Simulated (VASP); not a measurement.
# TaAgO3 (R-3c) in VASP: further runs

Runs on TaAgO3. Level: PBE. Tasks: single point, relaxation of cell and atoms.

All numbers are computed with VASP 6.6.1; they aren't measurements. Logs are shortened: lines on timing, memory, paths and dates and some standing lists are left out, and cuts for length are marked.

**1. The structure**

Symmetry: R-3c, No. 167, trigonal system. Conventional cell: a = 5.405 Å, b = 5.405 Å, c = 13.455 Å, α = 90.00°, β = 90.00°, γ = 120.00°. Around Ta (site symmetry -3) lie 6 O at 1.96 Å. Around O (site symmetry 2) lie 2 Ta at 1.96 Å. Ag (site symmetry 32) is surrounded by 3 O at 2.30 Å.

Measurements of this composition are mostly on another form, of space group No. 161.

**2. Single point, PBE**

File INCAR:

```
SYSTEM = TaAgO3
PREC = Accurate
ENCUT = 520
EDIFF = 1E-6
ISMEAR = -1
SIGMA = 0.1
LREAL = .FALSE.
LASPH = .TRUE.
NELM = 100
ALGO = Fast
ISIF = 2
LWAVE = .FALSE.
LCHARG = .FALSE.
GGA = PE
NBANDS = 51
```

File KPOINTS:

```
Automatic mesh
0
G
  5 5 5
  0 0 0
```

File POSCAR:

```
TaAgO3
1.0
    5.4047672162     -0.0000002843     -0.0000001985
   -2.7023833619      4.6806658529     -0.0000016196
    0.0000000006     -3.1204421601      4.4850806043
Ta O Ag
2 6 2
Direct
    0.0004441358      0.0008882715      0.0013324073
    0.5004441358      1.0008882715      0.5013324073
    0.8254022369      0.5008785617      0.7513176273
    0.2504390656      0.0758413025      0.7513176273
    0.6754763248      0.9259153904      0.7513176273
    0.7504390656      0.9259153904      0.2513176273
    0.1754763248      0.5008785617      0.2513176273
    0.3254022369      0.0758413025      0.2513176273
    0.2504382369      0.5008764738      0.7513147107
    0.7504382369      0.5008764738      0.2513147107
```

Potentials or basis: VASP PAW PBE potentials, release 64 (Ta_pv, O, Ag).

Started as:

```console
> cat potpaw_PBE.64/Ta_pv/POTCAR potpaw_PBE.64/O/POTCAR potpaw_PBE.64/Ag/POTCAR > POTCAR
> mpirun -np 1 vasp_std > vasp.out
```

OUTCAR:

```text
SYSTEM = TaAgO3
   PREC = Accurate
   ENCUT = 520
   EDIFF = 1E-6
   ISMEAR = -1
   LREAL = .FALSE.
   LASPH = .TRUE.
   NELM = 100
   ISIF = 2
   GGA = PE

 ion  position               nearest neighbor table
   1  0.000  0.001  0.001-   8 1.96   6 1.96   7 1.96   3 1.96   4 1.96   5 1.96  10 3.32  10 3.32
                            10 3.32   9 3.32   9 3.32   9 3.32   9 3.36  10 3.36
   2  0.500  0.001  0.501-   5 1.96   3 1.96   4 1.96   6 1.96   7 1.96   8 1.96   9 3.32   9 3.32
                             9 3.32  10 3.32  10 3.32  10 3.32  10 3.36   9 3.36
   3  0.825  0.501  0.751-   2 1.96   1 1.96   9 2.30  10 2.76  10 2.76
   4  0.250  0.076  0.751-   2 1.96   1 1.96   9 2.30  10 2.76  10 2.76
   5  0.675  0.926  0.751-   2 1.96   1 1.96   9 2.30  10 2.76  10 2.76
   6  0.750  0.926  0.251-   1 1.96   2 1.96  10 2.30   9 2.76   9 2.76
   7  0.175  0.501  0.251-   1 1.96   2 1.96  10 2.30   9 2.76   9 2.76
   8  0.325  0.076  0.251-   1 1.96   2 1.96  10 2.30   9 2.76   9 2.76
   9  0.250  0.501  0.751-   5 2.30   4 2.30   3 2.30   7 2.76   8 2.76   6 2.76   7 2.76   6 2.76
                             8 2.76   2 3.32   2 3.32   2 3.32   1 3.32   1 3.32   1 3.32   1 3.36
  10  0.750  0.501  0.251-   8 2.30   6 2.30   7 2.30   3 2.76   5 2.76   4 2.76   3 2.76   5 2.76
                             4 2.76   1 3.32   1 3.32   1 3.32   2 3.32   2 3.32   2 3.32   2 3.36

  LATTYP: Found a trigonal (rhomboedric) cell.
 ALAT       =     5.4637997128
 COS(alpha) =     0.5107459273

  Lattice vectors:

 A1 = (   0.0000000006,  -3.1204421601,   4.4850806043)
 A2 = (   2.7023838549,   1.5602234085,   4.4850787862)
 A3 = (  -2.7023833613,   1.5602236928,   4.4850789847)

Analysis of symmetry for initial positions (statically):
=====================================================================
 Subroutine PRICEL returns:
 Original cell was already a primitive cell.

 Routine SETGRP: Setting up the symmetry group for a
 trigonal (rhombohedral) supercell.

 Subroutine GETGRP returns: Found  6 space group operations
 (whereof  3 operations were pure point group operations)
 out of a pool of 12 trial point group operations.

The static configuration has the point symmetry C_3 .
 The point group associated with its full space group is C_3v.

Analysis of symmetry for dynamics (positions and initial velocities):
=====================================================================
 Subroutine PRICEL returns:
 Original cell was already a primitive cell.

 Routine SETGRP: Setting up the symmetry group for a
 trigonal (rhombohedral) supercell.

 Subroutine GETGRP returns: Found  6 space group operations
 (whereof  3 operations were pure point group operations)
 out of a pool of 12 trial point group operations.

The dynamic configuration has the point symmetry C_3 .
 The point group associated with its full space group is C_3v.

 Subroutine INISYM returns: Found  6 space group operations
 (whereof  3 operations are pure point group operations),
 and found     1 'primitive' translations

----------------------------------------------------------------------------------------

                                     Primitive cell

  volume of cell :     113.4631

  direct lattice vectors                    reciprocal lattice vectors
     5.404767216 -0.000000284 -0.000000199     0.185021853  0.106822429  0.074320451
    -2.702383362  4.680665853 -0.000001620     0.000000017  0.213644878  0.148640915
     0.000000001 -3.120442160  4.485080604     0.000000008  0.000000082  0.222961490

  length of vectors
     5.404767216  5.404767216  5.463799713     0.226202668  0.260265740  0.222961490

  position of ions in fractional coordinates (direct lattice)
     0.000444136  0.000888272  0.001332407
     0.500444136  0.000888272  0.501332407
     0.825402237  0.500878562  0.751317627
     0.250439066  0.075841303  0.751317627
     0.675476325  0.925915390  0.751317627
     0.750439066  0.925915390  0.251317627
     0.175476325  0.500878562  0.251317627
     0.325402237  0.075841303  0.251317627
     0.250438237  0.500876474  0.751314711
     0.750438237  0.500876474  0.251314711

  ion indices of the primitive-cell ions
   primitive index   ion index
                 1           1
                 2           2
                 3           3
                 4           4
                 5           5
                 6           6
                 7           7
                 8           8
                 9           9
                10          10

----------------------------------------------------------------------------------------

 KPOINTS: Automatic mesh

Automatic generation of k-mesh.
 Grid dimensions read from file:
 generate k-points for:    5    5    5

 Generating k-lattice:

  Cartesian coordinates                     Fractional coordinates (reciprocal lattice)
     0.037004371  0.021364486  0.014864090     0.200000000 -0.000000000  0.000000000
     0.000000003  0.042728976  0.029728183     0.000000000  0.200000000  0.000000000
     0.000000002  0.000000016  0.044592298    -0.000000000 -0.000000000  0.200000000

  Length of vectors
     0.045240534  0.052053148  0.044592298

  Shift w.r.t. Gamma in fractional coordinates (k-lattice)
     0.000000000  0.000000000  0.000000000

 Subroutine IBZKPT returns following result:
 ===========================================

 Found     19 irreducible k-points:

 Following reciprocal coordinates:
            Coordinates               Weight
  0.000000  0.000000  0.000000      1.000000
  0.200000 -0.000000  0.000000      6.000000
  0.400000  0.000000  0.000000      6.000000
  0.000000  0.200000  0.000000      6.000000
  0.200000  0.200000  0.000000     12.000000
  0.400000  0.200000  0.000000     12.000000
[... 11 lines left out ...]
  0.000000  0.000000  0.400000      2.000000
  0.200000  0.000000  0.400000      6.000000
   k-points           NKPTS =     19   k-points in BZ     NKDIM =     19   number of bands    NBANDS=     51
   number of dos      NEDOS =    301   number of ions     NIONS =     10
   total plane-waves  NPLWV =  67200
   dimension x,y,z NGX =    40 NGY =   40 NGZ =   42
   dimension x,y,z NGXF=    80 NGYF=   80 NGZF=   84
   ions per type =               2   6   2
   NGX,Y,Z   is equivalent  to a cutoff of  12.30, 12.30, 12.78 a.u.
   NGXF,Y,Z  is equivalent  to a cutoff of  24.61, 24.61, 25.56 a.u.
 SYSTEM =  TaAgO3
   PREC   = accura    normal or accurate (medium, high low for compatibility)
   ISTART =      0    job   : 0-new  1-cont  2-samecut
   ICHARG =      2    charge: 1-file 2-atom 10-const
   ISPIN  =      1    spin polarized calculation?
   LNONCOLLINEAR =      F non collinear calculations
   LSORBIT =      F    spin-orbit coupling
   LASPH  =      T    aspherical Exc in radial PAW
   ENCUT  =  520.0 eV  38.22 Ry    6.18 a.u.  10.05 10.05 10.16*2*pi/ulx,y,z
   NELM   =    100;   NELMIN=  2; NELMDL= -5     # of ELM steps
   EDIFF  = 0.1E-05   stopping-criterion for ELM
   LREAL  =      F    real-space projection
   EDIFFG = 0.1E-04   stopping-criterion for IOM
   NSW    =      0    number of steps for IOM
   IBRION =     -1    ionic relax: 0-MD 1-quasi-New 2-CG
   NFREE  =      0    steps in history (QN), initial steepest desc. (CG)
   ISIF   =      2    stress and relaxation
   ISYM   =      2    0-nonsym 1-usesym 2-fastsym
   POTIM  = 0.5000    time-step for ionic-motion
   TEBEG  =    0.0;   TEEND  =   0.0 temperature during run
   PSTRESS=    0.0 pullay stress
   NELECT =      80.0000    total number of electrons
   NUPDOWN=      -1.0000    fix difference up-down
   EMIN   =  10.00;   EMAX   =-10.00  energy-range for DOS
   EFERMI =   0.00;   METHOD = LEGACY
   ISMEAR =    -1;   SIGMA  =   0.10  broadening in eV -4-tet -1-fermi 0-gaus
   EFERMI_NEDOS =   21; number of points for ismear=-14 and -15
   IALGO  =     68    algorithm
   IMIX   =      4    mixing-type and parameters
     AMIX     =   0.40;   BMIX     =  1.00
     AMIX_MAG =   1.60;   BMIX_MAG =  1.00
  volume/ion in A,a.u.               =      11.35        76.57
  Fermi-wavevector in a.u.,A,eV,Ry     =   1.457091  2.753502 28.886708  2.123113
  Thomas-Fermi vector in A             =   2.573933
   LORBIT       =      0    0 simple, 1 ext, 2 COOP (PROOUT), +10 PAW based schemes
   GGA     = PE    functional components
   LHFCALC =     F    Hartree Fock is set to
   AEXX    =    0.0000 exact exchange contribution
   IVDW    =     0    specifies the selected vdW correction
   LEPSILON=     F    determine dielectric tensor
   LRPA    =     F    only Hartree local field effects (RPA)
 non-spin polarized calculation
 RMM-DIIS sequential band-by-band and
  energy-cutoff  :      520.00
  volume of cell :      113.46
 maximum number of plane-waves:      3068
   NGX = 21   NGY = 21   NGZ = 21

 number of electron      80.0000024 magnetization

 Free energy of the ion-electron system (eV)
  ---------------------------------------------------
  ext. energy  EPLUGINS =         0.00000000
  ---------------------------------------------------
  free energy    TOTEN  =       -78.08007064 eV

  energy without entropy =      -78.07999130  energy(sigma->0) =      -78.08003097

 E-fermi :   5.9401     XC(G=0): -11.9924

 val. band max:        4.9139681504   @ k =   0.4000  -0.0000   0.2000
 cond. band min:       6.7594266639   @ k =  -0.0000   0.4000   0.0000
 fundamental gap:      1.8454585136
 Fermi energy:         5.9401309380

 k-point     1 :       0.0000    0.0000    0.0000
  band No.  band energies     occupation
      1     -29.9872      2.00000
      2     -29.9872      2.00000
      3     -29.9753      2.00000
      4     -29.8687      2.00000
      5     -29.8687      2.00000
      6     -29.8547      2.00000
[... 43 lines left out ...]
     50      12.3472      0.00000
     51      15.8670      0.00000
[... 970 lines left out ...]
     50      13.2718      0.00000
     51      14.4346      0.00000

------------------------ aborting loop because EDIFF is reached ----------------------------------------

  FORCE on cell =-STRESS in cart. coord.  units (eV):
  Direction    XX          YY          ZZ          XY          YZ          ZX
  --------------------------------------------------------------------------------------
  -------------------------------------------------------------------------------------
  Total       14.6183754     14.6183754     14.6359765     -0.0000000      0.0000000      0.0000000
  in kB      206.4215019    206.4215019    206.6700410     -0.0000000      0.0000001      0.0000000
  external PRESSURE =     206.5043483 kB  Pullay stress =       0.0000000 kB

 VOLUME and BASIS-vectors are now :
 -----------------------------------------------------------------------------
  energy-cutoff  :      520.00
  volume of cell :      113.46
      direct lattice vectors                 reciprocal lattice vectors
     5.404767216 -0.000000284 -0.000000199     0.185021853  0.106822429  0.074320451
    -2.702383362  4.680665853 -0.000001620     0.000000017  0.213644878  0.148640915
     0.000000001 -3.120442160  4.485080604     0.000000008  0.000000082  0.222961490

 POSITION                                       TOTAL-FORCE (eV/Angst)
 -----------------------------------------------------------------------------------
      0.00000      0.00000      0.00598        -0.000000     -0.000000     -0.000343
      2.70238     -1.56022      2.24852        -0.000000     -0.000000     -0.000343
      3.10754      0.00000      3.36972         0.034102      0.000298      0.000066
      1.14861     -1.98946      3.36972        -0.017309      0.029384      0.000066
      1.14861      1.98946      3.36972        -0.016792     -0.029682      0.000066
      1.55377      3.54968      1.12718         0.016792     -0.029682      0.000066
     -0.40516      1.56022      1.12718        -0.034102      0.000298      0.000066
      1.55377     -0.42923      1.12718         0.017309      0.029384      0.000066
      0.00000      0.00000      3.36971         0.000000      0.000000      0.000144
      2.70238      1.56022      1.12717         0.000000      0.000000      0.000144
 -----------------------------------------------------------------------------------
    total drift:                                0.000003      0.000047     -0.000519

  FREE ENERGIE OF THE ION-ELECTRON SYSTEM (eV)
  ---------------------------------------------------
  free  energy   TOTEN  =       -78.0800706366 eV

  energy  without entropy=      -78.0799912992  energy(sigma->0) =      -78.08003097
```

Run time: 1.7 min. Hardware: 1 thread of Intel Xeon Platinum 8488C (Sapphire Rapids), shared host; peak memory 0.3 GiB.

What came out:

```yaml
Free_energy: -78.0801 eV
Pressure: 20.7 GPa
Largest_force: 0.034 eV/Å
Band_gap_on_the_k_mesh: 1.85 eV, indirect (least direct gap 1.97 eV)
```

Forces on the atoms (eV/Å):
```
Ta   0.000  0.000  0.000
Ta   0.000  0.000  0.000
O    0.034  0.000  0.000
O   -0.017  0.029  0.000
O   -0.017 -0.030  0.000
O    0.017 -0.030  0.000
O   -0.034  0.000  0.000
O    0.017  0.029  0.000
Ag   0.000  0.000  0.000
Ag   0.000  0.000  0.000
```

Caveat: so large a pressure means that the cell lies far from this level's equilibrium, or that cutoff or potentials fall short; spin-orbit coupling is left out, which moves the levels of the heavy elements; an odd mesh through Γ misses points on the zone boundary, where band edges often lie.

(Continued in part 2 of 2.)
